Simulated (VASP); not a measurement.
**MoSe$_{2}$ (2H layered): computed properties**

Calculation: r2SCAN meta-GGA, VASP's PBE PAW potentials (set 64) (plane waves; VASP).

- space group = P6_3/mmc (194)
- cell = a = 3.3185 Å, b = 3.3185 Å, c = 13.4877 Å, α = 90.00°, β = 90.00°, γ = 120.00°
- volume per atom = 21.44 Å³/atom
- band gap (over mesh and band path) = 1.17 eV
- smallest direct gap (over mesh and band path) = 1.48 eV
- band-edge character without spin-orbit coupling = indirect, Γ to K-Γ at 0.40
- band gap with spin-orbit coupling = 1.15 eV
- density = 6.56 g/cm³

```
CELL_PARAMETERS angstrom
      1.65925    -2.87391     0.00000
      1.65925     2.87391     0.00000
      0.00000     0.00000    13.48769
ATOMIC_POSITIONS crystal
  Mo 0.33333 0.66667 0.25000
  Mo 0.66667 0.33333 0.75000
  Se 0.33333 0.66667 0.87274
  Se 0.66667 0.33333 0.37274
  Se 0.66667 0.33333 0.12726
  Se 0.33333 0.66667 0.62726
```

Measured: gap 1.09 eV (computed value off by +0.08 eV), as given by Li et al., (2013), arXiv:1302.0733; a 3.289 Å at 300 K (computed value off by +0.9 %), c 12.927 Å at 300 K (computed value off by +4.3 %), as given by arXiv:1605.07067. The calculation is for a static lattice, while the measured a, c hold thermal and zero-point effects, which are part of the difference.  The path is coarsely sampled, so an indirect gap can come out somewhat too large.

The compound is MoSe2 in the 2H layered structure. It was relaxed first, which changed the volume by +6 %. Symmetry was kept, so distortions that lower it aren't found.
